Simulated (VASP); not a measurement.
# A VASP study of BaSn5 (PBEsol): structure first, properties next

Aim: relax BaSn5 with PBEsol, compute its properties on that cell and hold them against experiment. The steps: full relaxation (PBEsol), second relaxation, single point with fields (PBEsol), bands along the symmetry lines (PBEsol), total and projected DOS (PBEsol), zone-centre phonons (PBEsol), bands along the symmetry lines (PBEsol + SOC) and total energy, forces and stress (PBEsol), changed input. The start is a computed cell from the Materials Project.

Program: VASP 6.6.1. Level of theory: PBEsol; plane waves and PAW (Ba_sv, Sn_d), in the first sound run; inputs show where later runs differ. Results are calculated unless marked as measured.

The experiments to compare with:

“Physical properties of single crystalline BaSn5” (2012, arxiv:1201.5861) reports for BaSn5, hexagonal, AlB2-derived variant, by powder x-ray diffraction with Si internal standard (ground flux-grown single crystals, protected from air, 300 K): lattice constant a 5.368 ± 0.004 Å [room-temperature value; powder contains residual Sn flux]; lattice constant c 7.097 ± 0.004 Å [room-temperature value; powder contains residual Sn flux].

## Step 1: Set-up

Before any relaxation, the start is as follows. It takes space group P6/mmm (No. 191, hexagonal). The conventional cell has a = 5.387 Å, b = 5.387 Å, c = 7.313 Å, α = 90.00°, β = 90.00°, γ = 120.00°. Nearest to Ba lie 14 Sn at 3.66 to 3.79 Å. Sn has 7 Sn at 2.98 to 3.45 Å and 3 Ba at 3.79 Å nearest. Nearest to Sn lie 12 Sn at 3.45 Å and 2 Ba at 3.66 Å. Farther neighbours are not listed.

## Step 2: Full relaxation (PBEsol)

Properties are meant for the cell that this level of theory prefers, so cell and atoms are relaxed first (ISIF = 3) until forces and stress are small; EDIFFG sets the threshold. PBEsol restores the gradient expansion of exchange and is tuned for the cells of solids.

INCAR

```
SYSTEM = BaSn5
PREC = Accurate
ENCUT = 400
EDIFF = 1E-06
NELM = 100
ISMEAR = 1
SIGMA = 0.2
LREAL = .FALSE.
ALGO = Normal
GGA = PS
NBANDS = 49
LORBIT = 11
LWAVE = .FALSE.
LCHARG = .FALSE.
KPAR = 4
IBRION = 2
NSW = 60
ISIF = 3
EDIFFG = -0.01
```

POSCAR

```
BaSn5
1.0
    5.3873463238      0.0000000000      0.0000000000
   -2.6936731619      4.6655787754      0.0000000000
    0.0000000000      0.0000000000      7.3130572600
Ba Sn
1 5
Direct
    0.0000000000      0.0000000000      0.5000000000
    0.6666666700      0.3333333300      0.7959949600
    0.0000000000      0.0000000000      0.0000000000
    0.6666666700      0.3333333300      0.2040050400
    0.3333333300      0.6666666700      0.2040050400
    0.3333333300      0.6666666700      0.7959949600
```

KPOINTS

```
Automatic mesh
0
Gamma
6 6 4
0 0 0
```

PAW data sets: Ba_sv and Sn_d (PBE family, release 64).

Run with:

```bash
mpirun -np 4 vasp_std
```

Output:

```text
[banner, memory and clock lines left out]
running    4 mpi-ranks, on    1 nodes
 distrk:  each k-point on    1 cores,    4 groups
 distr:  one band on    1 cores,    1 groups

 POSCAR found type information on POSCAR BaSn
 POSCAR found :  2 types and       6 ions
|                                                                             |
|               ----> ADVICE to this user running VASP <----                  |
|                                                                             |
|     You enforced a specific xc type in the INCAR file but a different       |
|     [... a line on the potential file left out ...]
|     I HOPE YOU KNOW WHAT YOU ARE DOING!                                     |
|                                                                             |

 LDA part: xc-table for (Slater+PW92), standard interpolation
 POSCAR, INCAR and KPOINTS ok, starting setup
 FFT: planning ... GRIDC
 FFT: planning ... GRID_SOFT
 FFT: planning ... GRID
 WAVECAR not read
 entering main loop
       N       E                     dE             d eps       ncg     rms          rms(c)
DAV:   1     0.840091729704E+03    0.84009E+03   -0.33056E+04  2162   0.200E+03
DAV:   2     0.103209284250E+03   -0.73688E+03   -0.71666E+03  2090   0.570E+02
DAV:   3    -0.181509986849E+02   -0.12136E+03   -0.11772E+03  2495   0.204E+02
DAV:   4    -0.252690278295E+02   -0.71180E+01   -0.70215E+01  2609   0.527E+01
DAV:   5    -0.256114871468E+02   -0.34246E+00   -0.34201E+00  3088   0.977E+00    0.490E+00
DAV:   6    -0.254887920347E+02    0.12270E+00   -0.23200E-01  2746   0.425E+00    0.267E+00
DAV:   7    -0.254510928268E+02    0.37699E-01   -0.12468E-01  2587   0.291E+00    0.372E-01
DAV:   8    -0.254493078153E+02    0.17850E-02   -0.14118E-02  2633   0.103E+00    0.958E-02
DAV:   9    -0.254493933598E+02   -0.85545E-04   -0.99723E-04  2940   0.170E-01    0.406E-02
DAV:  10    -0.254494091261E+02   -0.15766E-04   -0.65521E-05  2906   0.405E-02    0.126E-02
DAV:  11    -0.254494098521E+02   -0.72598E-06   -0.61506E-06  2403   0.188E-02
   1 F= -.25449410E+02 E0= -.25448068E+02  d E =-.254494E+02
 curvature:   0.00 expect dE= 0.000E+00 dE for cont linesearch  0.000E+00
 trial: gam= 0.00000 g(F)=  0.205E-02 g(S)=  0.108E+00 ort = 0.000E+00 (trialstep = 0.100E+01)
 search vector abs. value=  0.110E+00
 bond charge predicted
       N       E                     dE             d eps       ncg     rms          rms(c)
DAV:   1    -0.273081893168E+02   -0.18588E+01   -0.41399E+01  2485   0.594E+01    0.731E+00
DAV:   2    -0.258613322053E+02    0.14469E+01   -0.33908E+00  2506   0.184E+01    0.325E+00
DAV:   3    -0.255110663442E+02    0.35027E+00   -0.10344E+00  2701   0.964E+00    0.617E-01
DAV:   4    -0.254987742159E+02    0.12292E-01   -0.68808E-02  2638   0.193E+00    0.238E-01
DAV:   5    -0.254975302380E+02    0.12440E-02   -0.59175E-03  2666   0.622E-01    0.124E-01
DAV:   6    -0.254973736292E+02    0.15661E-03   -0.91643E-04  2487   0.310E-01    0.401E-02
DAV:   7    -0.254973775831E+02   -0.39539E-05   -0.14406E-04  2661   0.993E-02    0.147E-02
DAV:   8    -0.254973776528E+02   -0.69678E-07   -0.13150E-05  2797   0.221E-02    0.679E-03
DAV:   9    -0.254973766520E+02    0.10008E-05   -0.16301E-06  1673   0.921E-03    0.112E-03
DAV:  10    -0.254973767334E+02   -0.81398E-07   -0.25342E-07  1152   0.431E-03
   2 F= -.25497377E+02 E0= -.25494884E+02  d E =-.479669E-01
[...]
3 F= -.25498641E+02 E0= -.25496171E+02  d E =-.492314E-01
[...]
4 F= -.25503374E+02 E0= -.25500745E+02  d E =-.473283E-02
[...]
5 F= -.25504928E+02 E0= -.25502154E+02  d E =-.628696E-02
[...]
6 F= -.25507926E+02 E0= -.25505191E+02  d E =-.299756E-02
[...]
7 F= -.25508698E+02 E0= -.25506044E+02  d E =-.377025E-02
[...]
8 F= -.25508699E+02 E0= -.25506050E+02  d E =-.377120E-02
 curvature:  -1.67 expect dE=-0.175E-03 dE for cont linesearch -0.625E-06
 ZBRENT: bracketing found
 ZBRENT: accuracy reached
 trial: gam= 0.07765 g(F)=  0.663E-05 g(S)=  0.981E-04 ort =-0.453E-04 (trialstep = 0.135E+01)
 search vector abs. value=  0.131E-03
 bond charge predicted
       N       E                     dE             d eps       ncg     rms          rms(c)
DAV:   1    -0.255119203307E+02   -0.32213E-02   -0.81042E-02  2475   0.267E+00    0.304E-01
DAV:   2    -0.255094181006E+02    0.25022E-02   -0.61154E-03  2462   0.810E-01    0.140E-01
DAV:   3    -0.255087504763E+02    0.66762E-03   -0.21252E-03  2683   0.441E-01    0.268E-02
DAV:   4    -0.255087412671E+02    0.92092E-05   -0.18771E-04  2608   0.114E-01    0.115E-02
DAV:   5    -0.255087419824E+02   -0.71528E-06   -0.14744E-05  2629   0.360E-02    0.677E-03
DAV:   6    -0.255087431618E+02   -0.11794E-05   -0.17857E-06  1532   0.126E-02    0.215E-03
DAV:   7    -0.255087435395E+02   -0.37764E-06   -0.49492E-07  1040   0.741E-03
   9 F= -.25508744E+02 E0= -.25506046E+02  d E =-.441393E-04
 trial-energy change:   -0.000044  1 .order   -0.000038   -0.000137    0.000061
 step:   0.9852(harm=  0.9356)  dis= 0.00033  next Energy=   -25.508752 (dE=-0.522E-04)
 reached required accuracy - stopping structural energy minimisation
```

It took 87 s on 4 MPI ranks of Intel Xeon 6975P-C (Granite Rapids), shared host; peak memory 1.2 GiB; 5.7 min of CPU time.

The logs omit lines about the potential files and the build; timing stands in the text.

Parts of OUTCAR (step 2):

```text
ion  position               nearest neighbor table
   1  0.000  0.000  0.500-   3 3.66   3 3.66   4 3.79   5 3.79   6 3.79   2 3.79   2 3.79   4 3.79
                             5 3.79   6 3.79   2 3.79   4 3.79   5 3.79   6 3.79
   2  0.667  0.333  0.796-   4 2.98   6 3.11   6 3.11   6 3.11   3 3.45   3 3.45   3 3.45   1 3.79
                             1 3.79   1 3.79
   3  0.000  0.000  0.000-   2 3.45   4 3.45   5 3.45   6 3.45   2 3.45   4 3.45   5 3.45   6 3.45
                             2 3.45   4 3.45   5 3.45   6 3.45   1 3.66   1 3.66
   4  0.667  0.333  0.204-   2 2.98   5 3.11   5 3.11   5 3.11   3 3.45   3 3.45   3 3.45   1 3.79
                             1 3.79   1 3.79
   5  0.333  0.667  0.204-   6 2.98   4 3.11   4 3.11   4 3.11   3 3.45   3 3.45   3 3.45   1 3.79
                             1 3.79   1 3.79
   6  0.333  0.667  0.796-   5 2.98   2 3.11   2 3.11   2 3.11   3 3.45   3 3.45   3 3.45   1 3.79
                             1 3.79   1 3.79

  LATTYP: Found a hexagonal cell.
 ALAT       =     5.3873463238
 C/A-ratio  =     1.3574507411

 Subroutine GETGRP returns: Found 24 space group operations
 (whereof 24 operations were pure point group operations)

The static configuration has the point symmetry D_6h.

 Found     21 irreducible k-points:

   k-points           NKPTS =     21   k-points in BZ     NKDIM =     21   number of bands    NBANDS=     49

   dimension x,y,z NGX =    36 NGY =   36 NGZ =   48
   dimension x,y,z NGXF=    72 NGYF=   72 NGZF=   96

   ENCUT  =  400.0 eV  29.40 Ry    5.42 a.u.   8.79  8.79 11.93*2*pi/ulx,y,z

   NELECT =      80.0000    total number of electrons

 k-points in reciprocal lattice and weights: Automatic mesh
   0.00000000  0.00000000  0.00000000       0.007
   0.16666667  0.00000000  0.00000000       0.042
   0.33333333  0.00000000  0.00000000       0.042
   0.50000000  0.00000000  0.00000000       0.021
   0.16666667  0.16666667  0.00000000       0.042
   0.33333333  0.16666667  0.00000000       0.083
   0.33333333  0.33333333  0.00000000       0.014
   0.00000000  0.00000000  0.25000000       0.014
   0.16666667  0.00000000  0.25000000       0.083
[...]
0.33333333  0.16666667  0.50000000       0.083
   0.33333333  0.33333333  0.50000000       0.014

 average (electrostatic) potential at core
       1 -33.2508       2 -99.8636       3 -99.8067       4 -99.8636       5 -99.8636
       6 -99.8636

 E-fermi :   6.7625

 k-point     1 :       0.0000    0.0000    0.0000
  band No.  band energies     occupation
    ...
     37       4.0530      2.00000
     38       5.0791      2.00000
     39       5.0791      2.00000
     40       6.0288      2.00000
     41       6.0288      2.00000
     42       6.8927      0.11673
     43       7.2728     -0.00184
     44       7.2728     -0.00183
     45       7.4948     -0.00000
     46       9.0375     -0.00000
    ...

 k-point     2 :       0.1667    0.0000    0.0000
  band No.  band energies     occupation
    ...
     37       4.7403      2.00000
     38       5.4763      2.00000
     39       5.9051      2.00000
     40       6.0535      2.00001
     41       6.0589      2.00001
     42       6.8594      0.27715
     43       7.4838     -0.00000
     44       8.1700     -0.00000
     45       8.9624     -0.00000
     46       9.3585     -0.00000
    ...

 k-point     3 :       0.3333    0.0000    0.0000
  band No.  band energies     occupation
    ...
     36       3.4321      2.00000
     37       4.9128      2.00000
     38       5.1782      2.00000
     39       5.8321      2.00000
     40       6.3224      2.00794
     41       7.2944     -0.00110
     42       8.9336     -0.00000
     43       8.9717     -0.00000
     44       9.4661     -0.00000
     45       9.7246     -0.00000
    ...

  Total        0.0366272      0.0366272      0.0321255     -0.0000000     -0.0000000      0.0000000
  in kB        0.3340120      0.3340120      0.2929602     -0.0000000     -0.0000000      0.0000000
  external PRESSURE =       0.3203280 kB  Pullay stress =       0.0000000 kB

  energy-cutoff  :      400.00
  volume of cell :      175.69
      direct lattice vectors                 reciprocal lattice vectors
     5.360542692  0.000000000  0.000000000     0.186548276  0.107703698  0.000000000
    -2.680271346  4.642366150 -0.000000000    -0.000000000  0.215407395  0.000000000
    -0.000000000 -0.000000000  7.059983795    -0.000000000  0.000000000  0.141643385

 POSITION                                       TOTAL-FORCE (eV/Angst)
 -----------------------------------------------------------------------------------
     -2.68027      4.64237      3.52999        -0.000000      0.000000     -0.000000
      2.68027      1.54746      5.59654         0.000000      0.000000     -0.001451
     -2.68027      4.64237     -0.00000        -0.000000      0.000000     -0.000000
      2.68027      1.54746      1.46344        -0.000000     -0.000000      0.001451
     -0.00000      3.09491      1.46344        -0.000000     -0.000000      0.001451
     -0.00000      3.09491      5.59654         0.000000      0.000000     -0.001451
 -----------------------------------------------------------------------------------
    total drift:                               -0.000000      0.000000      0.000000

  FREE ENERGIE OF THE ION-ELECTRON SYSTEM (eV)
  ---------------------------------------------------
  free  energy   TOTEN  =       -25.5087435395 eV

  energy  without entropy=      -25.5006507150  energy(sigma->0) =      -25.50604593

 reached required accuracy - stopping structural energy minimisation

 total charge
# of ion       s       p       d       tot
------------------------------------------
    1        2.001   5.563   0.380   7.944
    2        1.231   1.042   9.974  12.247
    3        1.295   0.927   9.968  12.189
    4        1.231   1.042   9.974  12.247
    5        1.231   1.042   9.974  12.247
    6        1.231   1.042   9.974  12.247
--------------------------------------------------
tot          8.218  10.660  50.242  69.121

[... 3 further parts left out ...]
```

CONTCAR:

```
BaSn5
   1.00000000000000
     5.3605426924894859    0.0000000000000000    0.0000000000000000
    -2.6802713462447429    4.6423661497713535   -0.0000000000000000
    -0.0000000000000000   -0.0000000000000000    7.0599837951474891
  Ba              Sn
     1     5
Direct
     0.0000000000000000    1.0000000000000000    0.5000000000000000
     0.6666666699999979    0.3333333300000021    0.7927131612617102
     0.0000000000000000    1.0000000000000000    0.0000000000000000
     0.6666666699999979    0.3333333300000021    0.2072868387382898
     0.3333333300000021    0.6666666699999979    0.2072868387382898
     0.3333333300000021    0.6666666699999979    0.7927131612617102
```

The k-mesh is coarse for a metal. Harder data sets than Ba_sv exist (the GW ones), and pressures, volumes and forces can shift noticeably with them. The PAW data sets were made with PBE, which is usual practice but a small mismatch for other functionals. The run keeps the 24 symmetry operations of its start, so it cannot find a distortion of lower symmetry.

Step by step:

```
step  energy less that of the first step (eV)  largest force (eV/Å)  pressure (GPa)  volume (Å³)
   1                                   0.0000                0.1030           -1.64       183.81
   2                                  -0.0480                0.1580            0.44       175.60
   3                                  -0.0492                0.1166            0.13       176.69
   4                                  -0.0540                0.1122            0.00       176.82
   5                                  -0.0555                0.1082           -0.11       176.94
   6                                  -0.0585                0.0445           -0.08       176.44
   7                                  -0.0593                0.0034           -0.05       176.04
   8                                  -0.0593                0.0059           -0.05       176.02
   9                                  -0.0593                0.0015            0.03       175.69
```

```
conventional cell, symmetrised  before  after  change
                         a (Å)   5.387  5.361  -0.5 %
                         b (Å)   5.387  5.361  -0.5 %
                         c (Å)   7.313  7.060  -3.5 %
              volume (Å³/atom)   30.64  29.28  -4.4 %
```

The atoms that moved most (Å, as changes of fractional coordinates times the final cell):

```csv
atom,dx,dy,dz,length
Sn2,0.000,0.000,-0.023,0.023
Sn4,0.000,0.000,0.023,0.023
Sn5,0.000,0.000,0.023,0.023
Sn6,0.000,0.000,-0.023,0.023
```

Final coordinates:

```xyz
6
Lattice="5.3605 0.0000 0.0000 -2.6803 4.6424 0.0000 0.0000 0.0000 7.0600" Properties=species:S:1:pos:R:3 pbc="T T T"
Ba    0.0000    0.0000    3.5300
Sn    2.6803    1.5475    5.5965
Sn    0.0000    0.0000    0.0000
Sn    2.6803    1.5475    1.4634
Sn    0.0000    3.0949    1.4634
Sn    0.0000    3.0949    5.5965
```

This step gave:

- electrons: 80
- bands: 49
- irreducible k-points: 21
- symmetry operations: 24
- free energy (TOTEN): -25.51 eV
- energy at zero smearing: -25.51 eV
- Fermi energy: 6.763 eV
- pressure: 0.03203 GPa
- metallic: yes
- SCF cycles over all ionic steps: 68

It ends with a largest force of 0.001 eV/Å and a pressure of 0.03 GPa.

[end of part 1 of 6]

[Lines on the potential files, build, host, timing and source positions are cut from VASP's logs without a mark.]

[Logs are printed without paths, hosts, clocks, repeated set-up lines and the standing remarks that a program may print on its own settings, such as how far it seeks lower states.]

[Hosts, paths, dates, database ids (printed as entryN), source tags and the programs' standing remarks are cut or masked in the printed files.]

[A measured line is paired with the nearest computed mode of its activity, which favours agreement.]

[In band tables of VASP the shares of atoms and orbitals are scaled to a sum of 1 inside the atoms' spheres.]
